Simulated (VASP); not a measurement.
# Fe2As (P4/nmm) in VASP: single point with PBEsol

Aim: the single point of Fe2As with PBEsol.

Everything below comes from runs of VASP 6.6.1. Logs are shortened: lines on timing, memory, paths and dates and some standing lists are left out, and cuts for length are marked.

### Step 1. The cell of the first run

Symmetry: P4/nmm, No. 129, tetragonal system. Conventional cell: a = 3.627 Å, b = 3.627 Å, c = 5.973 Å, α = 90.00°, β = 90.00°, γ = 90.00°. Within 3.2 Å of Fe (site symmetry -4m2) lie 4 As at 2.41 Å and 8 Fe at 2.56 to 2.68 Å. Fe (site symmetry 4mm) has 5 As at 2.42 to 2.59 Å and 8 Fe at 2.68 to 3.27 Å within 3.3 Å. Within 3.2 Å of As (site symmetry 4mm) lie 9 Fe at 2.41 to 2.59 Å.

### Step 2. Single point, PBEsol, collinear spin, ferromagnetic start

The input, INCAR:

```
SYSTEM = Fe2As
PREC = Accurate
ENCUT = 520
EDIFF = 1E-6
ISMEAR = 0
SIGMA = 0.1
LREAL = .False.
LASPH = .True.
NELM = 150
ALGO = Normal
ISIF = 2
LWAVE = .False.
LCHARG = .True.
ISPIN = 2
MAGMOM = 3.43 3.43 3.81 3.81 0.33 0.33
LORBIT = 11
NUPDOWN = 15.0
LMAXMIX = 4
GGA = PS
LELF = .True.
LVHAR = .True.
NBANDS = 34
```

The input, KPOINTS:

```
Automatic mesh
0
Gamma
  10 10 6
  0 0 0
```

The input, POSCAR:

```
Fe2As
1.0
    3.6270000000      0.0000000000      0.0000000000
    0.0000000000      3.6270000000      0.0000000000
    0.0000000000      0.0000000000      5.9730000000
Fe As
4 2
Direct
    0.0000000000      0.0000000000      0.0000000000
    0.5000000000      0.5000000000      0.0000000000
    0.0000000000      0.5000000000      0.3300000000
    0.5000000000      0.0000000000      0.6700000000
    0.0000000000      0.5000000000      0.7350000000
    0.5000000000      0.0000000000      0.2650000000
```

Potentials or basis: VASP PAW PBE potentials, release 64 (Fe, As).

Launch:

```
cat potpaw_PBE.64/Fe/POTCAR potpaw_PBE.64/As/POTCAR > POTCAR
mpirun -np 1 vasp_std > vasp.out
```

OUTCAR:

```text
SYSTEM = Fe2As
   PREC = Accurate
   ENCUT = 520
   EDIFF = 1E-6
   ISMEAR = 0
   LREAL = .False.
   LASPH = .True.
   NELM = 150
   ISIF = 2
   ISPIN = 2
   LORBIT = 11
   NUPDOWN = 15.0
   GGA = PS

 ion  position               nearest neighbor table
   1  0.000  0.000  0.000-   5 2.41   6 2.41   5 2.41   6 2.41   2 2.56   2 2.56   2 2.56   2 2.56
                             3 2.68   4 2.68   3 2.68   4 2.68
   2  0.500  0.500  0.000-   5 2.41   6 2.41   6 2.41   5 2.41   1 2.56   1 2.56   1 2.56   1 2.56
                             3 2.68   3 2.68   4 2.68   4 2.68
   3  0.000  0.500  0.330-   5 2.42   6 2.59   6 2.59   6 2.59   6 2.59   1 2.68   2 2.68   2 2.68
                             1 2.68
   4  0.500  0.000  0.670-   6 2.42   5 2.59   5 2.59   5 2.59   5 2.59   1 2.68   1 2.68   2 2.68
                             2 2.68
   5  0.000  0.500  0.735-   1 2.41   2 2.41   1 2.41   2 2.41   3 2.42   4 2.59   4 2.59   4 2.59
                             4 2.59
   6  0.500  0.000  0.265-   1 2.41   2 2.41   2 2.41   1 2.41   4 2.42   3 2.59   3 2.59   3 2.59
                             3 2.59

  LATTYP: Found a simple tetragonal cell.
 ALAT       =     3.6270000000
 C/A-ratio  =     1.6468155500

  Lattice vectors:

 A1 = (   3.6270000000,   0.0000000000,   0.0000000000)
 A2 = (   0.0000000000,   3.6270000000,   0.0000000000)
 A3 = (   0.0000000000,   0.0000000000,   5.9730000000)

Analysis of symmetry for initial positions (statically):
=====================================================================
 Subroutine PRICEL returns:
 Original cell was already a primitive cell.

 Routine SETGRP: Setting up the symmetry group for a
 simple tetragonal supercell.

 Subroutine GETGRP returns: Found 16 space group operations
 (whereof  8 operations were pure point group operations)
 out of a pool of 16 trial point group operations.

The static configuration has the point symmetry D_2d.
 The point group associated with its full space group is D_4h.

Analysis of symmetry for dynamics (positions and initial velocities):
=====================================================================
 Subroutine PRICEL returns:
 Original cell was already a primitive cell.

 Routine SETGRP: Setting up the symmetry group for a
 simple tetragonal supercell.

 Subroutine GETGRP returns: Found 16 space group operations
 (whereof  8 operations were pure point group operations)
 out of a pool of 16 trial point group operations.

The dynamic configuration has the point symmetry D_2d.
 The point group associated with its full space group is D_4h.

Analysis of structural, dynamic, and magnetic symmetry:
=====================================================================
 Subroutine PRICEL returns:
 Original cell was already a primitive cell.

 Routine SETGRP: Setting up the symmetry group for a
 simple tetragonal supercell.

 Subroutine GETGRP returns: Found 16 space group operations
 (whereof  8 operations were pure point group operations)
 out of a pool of 16 trial point group operations.

The overall configuration has the point symmetry D_2d.
 The point group associated with its full space group is D_4h.

 Subroutine INISYM returns: Found 16 space group operations
 (whereof  8 operations are pure point group operations),
 and found     1 'primitive' translations

----------------------------------------------------------------------------------------

                                     Primitive cell

  volume of cell :      78.5756

  direct lattice vectors                    reciprocal lattice vectors
     3.627000000  0.000000000  0.000000000     0.275709953  0.000000000  0.000000000
     0.000000000  3.627000000  0.000000000     0.000000000  0.275709953  0.000000000
     0.000000000  0.000000000  5.973000000     0.000000000  0.000000000  0.167420057

  length of vectors
     3.627000000  3.627000000  5.973000000     0.275709953  0.275709953  0.167420057

  position of ions in fractional coordinates (direct lattice)
     0.000000000  0.000000000  0.000000000
     0.500000000  0.500000000  0.000000000
     0.000000000  0.500000000  0.330000000
     0.500000000  0.000000000  0.670000000
     0.000000000  0.500000000  0.735000000
     0.500000000  0.000000000  0.265000000

  ion indices of the primitive-cell ions
   primitive index   ion index
                 1           1
                 2           2
                 3           3
                 4           4
                 5           5
                 6           6

----------------------------------------------------------------------------------------

 KPOINTS: Automatic mesh

Automatic generation of k-mesh.
 Grid dimensions read from file:
 generate k-points for:   10   10    6

 Generating k-lattice:

  Cartesian coordinates                     Fractional coordinates (reciprocal lattice)
     0.027570995  0.000000000  0.000000000     0.100000000  0.000000000  0.000000000
     0.000000000  0.027570995  0.000000000     0.000000000  0.100000000  0.000000000
     0.000000000  0.000000000  0.027903343     0.000000000  0.000000000  0.166666667

  Length of vectors
     0.027570995  0.027570995  0.027903343

  Shift w.r.t. Gamma in fractional coordinates (k-lattice)
     0.000000000  0.000000000  0.000000000

 Subroutine IBZKPT returns following result:
 ===========================================

 Found     84 irreducible k-points:

 Following reciprocal coordinates:
            Coordinates               Weight
  0.000000  0.000000  0.000000      1.000000
  0.100000  0.000000  0.000000      4.000000
  0.200000  0.000000  0.000000      4.000000
  0.300000  0.000000  0.000000      4.000000
  0.400000  0.000000  0.000000      4.000000
  0.500000  0.000000  0.000000      2.000000
[... 16 lines left out ...]
  0.100000  0.000000  0.166667      8.000000
  0.200000  0.000000  0.166667      8.000000
 [... further k-points ...]
   k-points           NKPTS =     84   k-points in BZ     NKDIM =     84   number of bands    NBANDS=     34
   number of dos      NEDOS =    301   number of ions     NIONS =      6
   total plane-waves  NPLWV =  37632
   dimension x,y,z NGX =    28 NGY =   28 NGZ =   48
   dimension x,y,z NGXF=    56 NGYF=   56 NGZF=   96
   ions per type =               4   2
   NGX,Y,Z   is equivalent  to a cutoff of  12.83, 12.83, 13.36 a.u.
   NGXF,Y,Z  is equivalent  to a cutoff of  25.67, 25.67, 26.72 a.u.
 SYSTEM =  Fe2As
   PREC   = accura    normal or accurate (medium, high low for compatibility)
   ISTART =      0    job   : 0-new  1-cont  2-samecut
   ICHARG =      2    charge: 1-file 2-atom 10-const
   ISPIN  =      2    spin polarized calculation?
   LNONCOLLINEAR =      F non collinear calculations
   LSORBIT =      F    spin-orbit coupling
   LASPH  =      T    aspherical Exc in radial PAW
   ENCUT  =  520.0 eV  38.22 Ry    6.18 a.u.   6.74  6.74 11.11*2*pi/ulx,y,z
   NELM   =    150;   NELMIN=  2; NELMDL= -5     # of ELM steps
   EDIFF  = 0.1E-05   stopping-criterion for ELM
   LREAL  =      F    real-space projection
   EDIFFG = 0.1E-04   stopping-criterion for IOM
   NSW    =      0    number of steps for IOM
   IBRION =     -1    ionic relax: 0-MD 1-quasi-New 2-CG
   NFREE  =      0    steps in history (QN), initial steepest desc. (CG)
   ISIF   =      2    stress and relaxation
   ISYM   =      2    0-nonsym 1-usesym 2-fastsym
   POTIM  = 0.5000    time-step for ionic-motion
   TEBEG  =    0.0;   TEEND  =   0.0 temperature during run
   PSTRESS=    0.0 pullay stress
   NELECT =      42.0000    total number of electrons
   NUPDOWN=      15.0000    fix difference up-down
   EMIN   =  10.00;   EMAX   =-10.00  energy-range for DOS
   EFERMI =   0.00;   METHOD = LEGACY
   ISMEAR =     0;   SIGMA  =   0.10  broadening in eV -4-tet -1-fermi 0-gaus
   EFERMI_NEDOS =   21; number of points for ismear=-14 and -15
   IALGO  =     38    algorithm
   IMIX   =      4    mixing-type and parameters
     AMIX     =   0.40;   BMIX     =  1.00
     AMIX_MAG =   1.60;   BMIX_MAG =  1.00
  volume/ion in A,a.u.               =      13.10        88.38
  Fermi-wavevector in a.u.,A,eV,Ry     =   1.328603  2.510697 24.016830  1.765187
  Thomas-Fermi vector in A             =   2.457829
   LORBIT       =     11    0 simple, 1 ext, 2 COOP (PROOUT), +10 PAW based schemes
   GGA     = PS    functional components
   LHFCALC =     F    Hartree Fock is set to
   AEXX    =    0.0000 exact exchange contribution
   IVDW    =     0    specifies the selected vdW correction
   LEPSILON=     F    determine dielectric tensor
   LRPA    =     F    only Hartree local field effects (RPA)
 spin polarized calculation
 Gauss-broadening in eV      SIGMA  =   0.10
  energy-cutoff  :      520.00
  volume of cell :       78.58
 maximum number of plane-waves:      2144
 NGX is ok and might be reduce to    28
   NGX = 13   NGY = 13   NGZ = 23

 number of electron      41.9999991 magnetization      14.9999966

 Free energy of the ion-electron system (eV)
  ---------------------------------------------------
  ext. energy  EPLUGINS =         0.00000000
  ---------------------------------------------------
  free energy    TOTEN  =       -41.40428365 eV

  energy without entropy =      -41.38211556  energy(sigma->0) =      -41.39319961

 E-fermi :   6.1382     XC(G=0): -12.4075

 val. band max:       10.1530614300   @ k =   0.3000   0.3000   0.1667
 cond. band min:       6.1406970544   @ k =   0.3000   0.0000   0.5000
 fundamental gap:     -4.0123643755
 Fermi energy:        10.1554981418

 spin component 1

 k-point     1 :       0.0000    0.0000    0.0000
  band No.  band energies     occupation
      1      -6.9129      1.00000
      2      -5.1108      1.00000
      3      -0.5007      1.00000
      4       1.1634      1.00000
      5       1.5096      1.00000
      6       1.5096      1.00000
[... 25 lines left out ...]
     32      13.0886      0.00000
     33      13.0886      0.00000

 k-point     2 :       0.1000    0.0000    0.0000
  band No.  band energies     occupation
      1      -6.8178      1.00000
      2      -5.0641      1.00000
      3      -0.4033      1.00000
      4       1.2062      1.00000
      5       1.4143      1.00000
      6       1.4958      1.00000
[... 784 lines left out ...]
 k-point    24 :       0.2000    0.0000    0.1667
  band No.  band energies     occupation
      1      -6.4552      1.00000
      2      -5.0769      1.00000
      3      -0.1347      1.00000
      4       1.0423      1.00000
      5       1.1348      1.00000
      6       1.4999      1.00000
[... 25 lines left out ...]
     32      13.8323      0.00000
     33      13.9400      0.00000

 [... further k-points ...]

 spin component 2

 k-point     1 :       0.0000    0.0000    0.0000
  band No.  band energies     occupation
      1      -6.2945      1.00000
      2      -4.4620      1.00000
      3       0.3474      1.00000
      4       3.0656      1.00000
      5       3.4774      1.00000
      6       3.4774      1.00000
[... 25 lines left out ...]
     32      14.2494      0.00000
     33      14.3373      0.00000

 k-point     2 :       0.1000    0.0000    0.0000
  band No.  band energies     occupation
      1      -6.2005      1.00000
      2      -4.4173      1.00000
      3       0.4511      1.00000
      4       3.0120      1.00000
      5       3.2582      1.00000
      6       3.4802      1.00000
[... 784 lines left out ...]
 k-point    24 :       0.2000    0.0000    0.1667
  band No.  band energies     occupation
      1      -5.8419      1.00000
      2      -4.4429      1.00000
      3       0.8190      1.00000
      4       2.4879      1.00000
      5       2.5328      1.00000
      6       3.5061      1.00000
[... 25 lines left out ...]
     32      14.9916      0.00000
     33      15.0086      0.00000

 [... further k-points ...]

 [bands above 33 left out]

------------------------ aborting loop because EDIFF is reached ----------------------------------------

  FORCE on cell =-STRESS in cart. coord.  units (eV):
  Direction    XX          YY          ZZ          XY          YZ          ZX
  --------------------------------------------------------------------------------------
  -------------------------------------------------------------------------------------
  Total       12.0047736     12.0047736     17.1386260      0.0000000     -0.0000000      0.0000000
  in kB      244.7805633    244.7805633    349.4611959      0.0000000     -0.0000000      0.0000000
  external PRESSURE =     279.6741075 kB  Pullay stress =       0.0000000 kB

 VOLUME and BASIS-vectors are now :
 -----------------------------------------------------------------------------
  energy-cutoff  :      520.00
  volume of cell :       78.58
      direct lattice vectors                 reciprocal lattice vectors
     3.627000000  0.000000000  0.000000000     0.275709953  0.000000000  0.000000000
     0.000000000  3.627000000  0.000000000     0.000000000  0.275709953  0.000000000
     0.000000000  0.000000000  5.973000000     0.000000000  0.000000000  0.167420057

 POSITION                                       TOTAL-FORCE (eV/Angst)
 -----------------------------------------------------------------------------------
      0.00000      0.00000      0.00000         0.000000     -0.000000      0.000000
      1.81350      1.81350      0.00000         0.000000     -0.000000      0.000000
      0.00000      1.81350      1.97109        -0.000000     -0.000000     -0.215718
      1.81350      0.00000      4.00191         0.000000     -0.000000      0.215718
      0.00000      1.81350      4.39015         0.000000      0.000000     -1.992908
      1.81350      0.00000      1.58285         0.000000     -0.000000      1.992908
 -----------------------------------------------------------------------------------
    total drift:                                0.000000      0.000000      0.000000

  FREE ENERGIE OF THE ION-ELECTRON SYSTEM (eV)
  ---------------------------------------------------
  free  energy   TOTEN  =       -41.4042836512 eV

  energy  without entropy=      -41.3821155598  energy(sigma->0) =      -41.39319961

 total charge

# of ion       s       p       d       tot
------------------------------------------
    1        0.459   0.627   6.247   7.333
    2        0.459   0.627   6.247   7.333
    3        0.431   0.466   6.037   6.934
    4        0.431   0.466   6.037   6.934
    5        1.209   1.685   0.102   2.997
    6        1.209   1.685   0.102   2.997
--------------------------------------------------
tot          4.199   5.557  24.771  34.528

 magnetization (x)

# of ion       s       p       d       tot
------------------------------------------
    1        0.033   0.069   3.088   3.190
    2        0.033   0.069   3.088   3.190
    3        0.087   0.089   3.392   3.567
    4        0.087   0.089   3.392   3.567
    5        0.073   0.231   0.026   0.330
    6        0.073   0.231   0.026   0.330
--------------------------------------------------
tot          0.386   0.779  13.010  14.175
```

Run time: 9.6 min. Hardware: 1 thread of Intel Xeon 8481C, shared host; peak memory 0.43 GiB.

What came out:

* Free energy: -41.4043 eV
* Pressure: 28.0 GPa
* Largest force: 1.993 eV/Å
* Net moment: 15.00 μB per cell
* Site moments: Fe +3.19, +3.57 (each value once); As +0.33 μB
* Valence electrons inside the program's atomic spheres: Fe 7.33, 6.93 (each value once); As 3.00

Forces in eV/Å, atoms in the order of the input:
```
Fe   0.000  0.000  0.000
Fe   0.000  0.000  0.000
Fe   0.000  0.000 -0.216
Fe   0.000  0.000  0.216
As   0.000  0.000 -1.993
As   0.000  0.000  1.993
```

Caveat: the stress differs along the axes, from 24 to 35 GPa; the PAW data sets were made with another functional, which shifts forces and pressure a little; the total moment is fixed, so each spin has its own Fermi level and the state may be an excited one; the run started ferromagnetic, and an antiferromagnetic order may lie lower in energy.
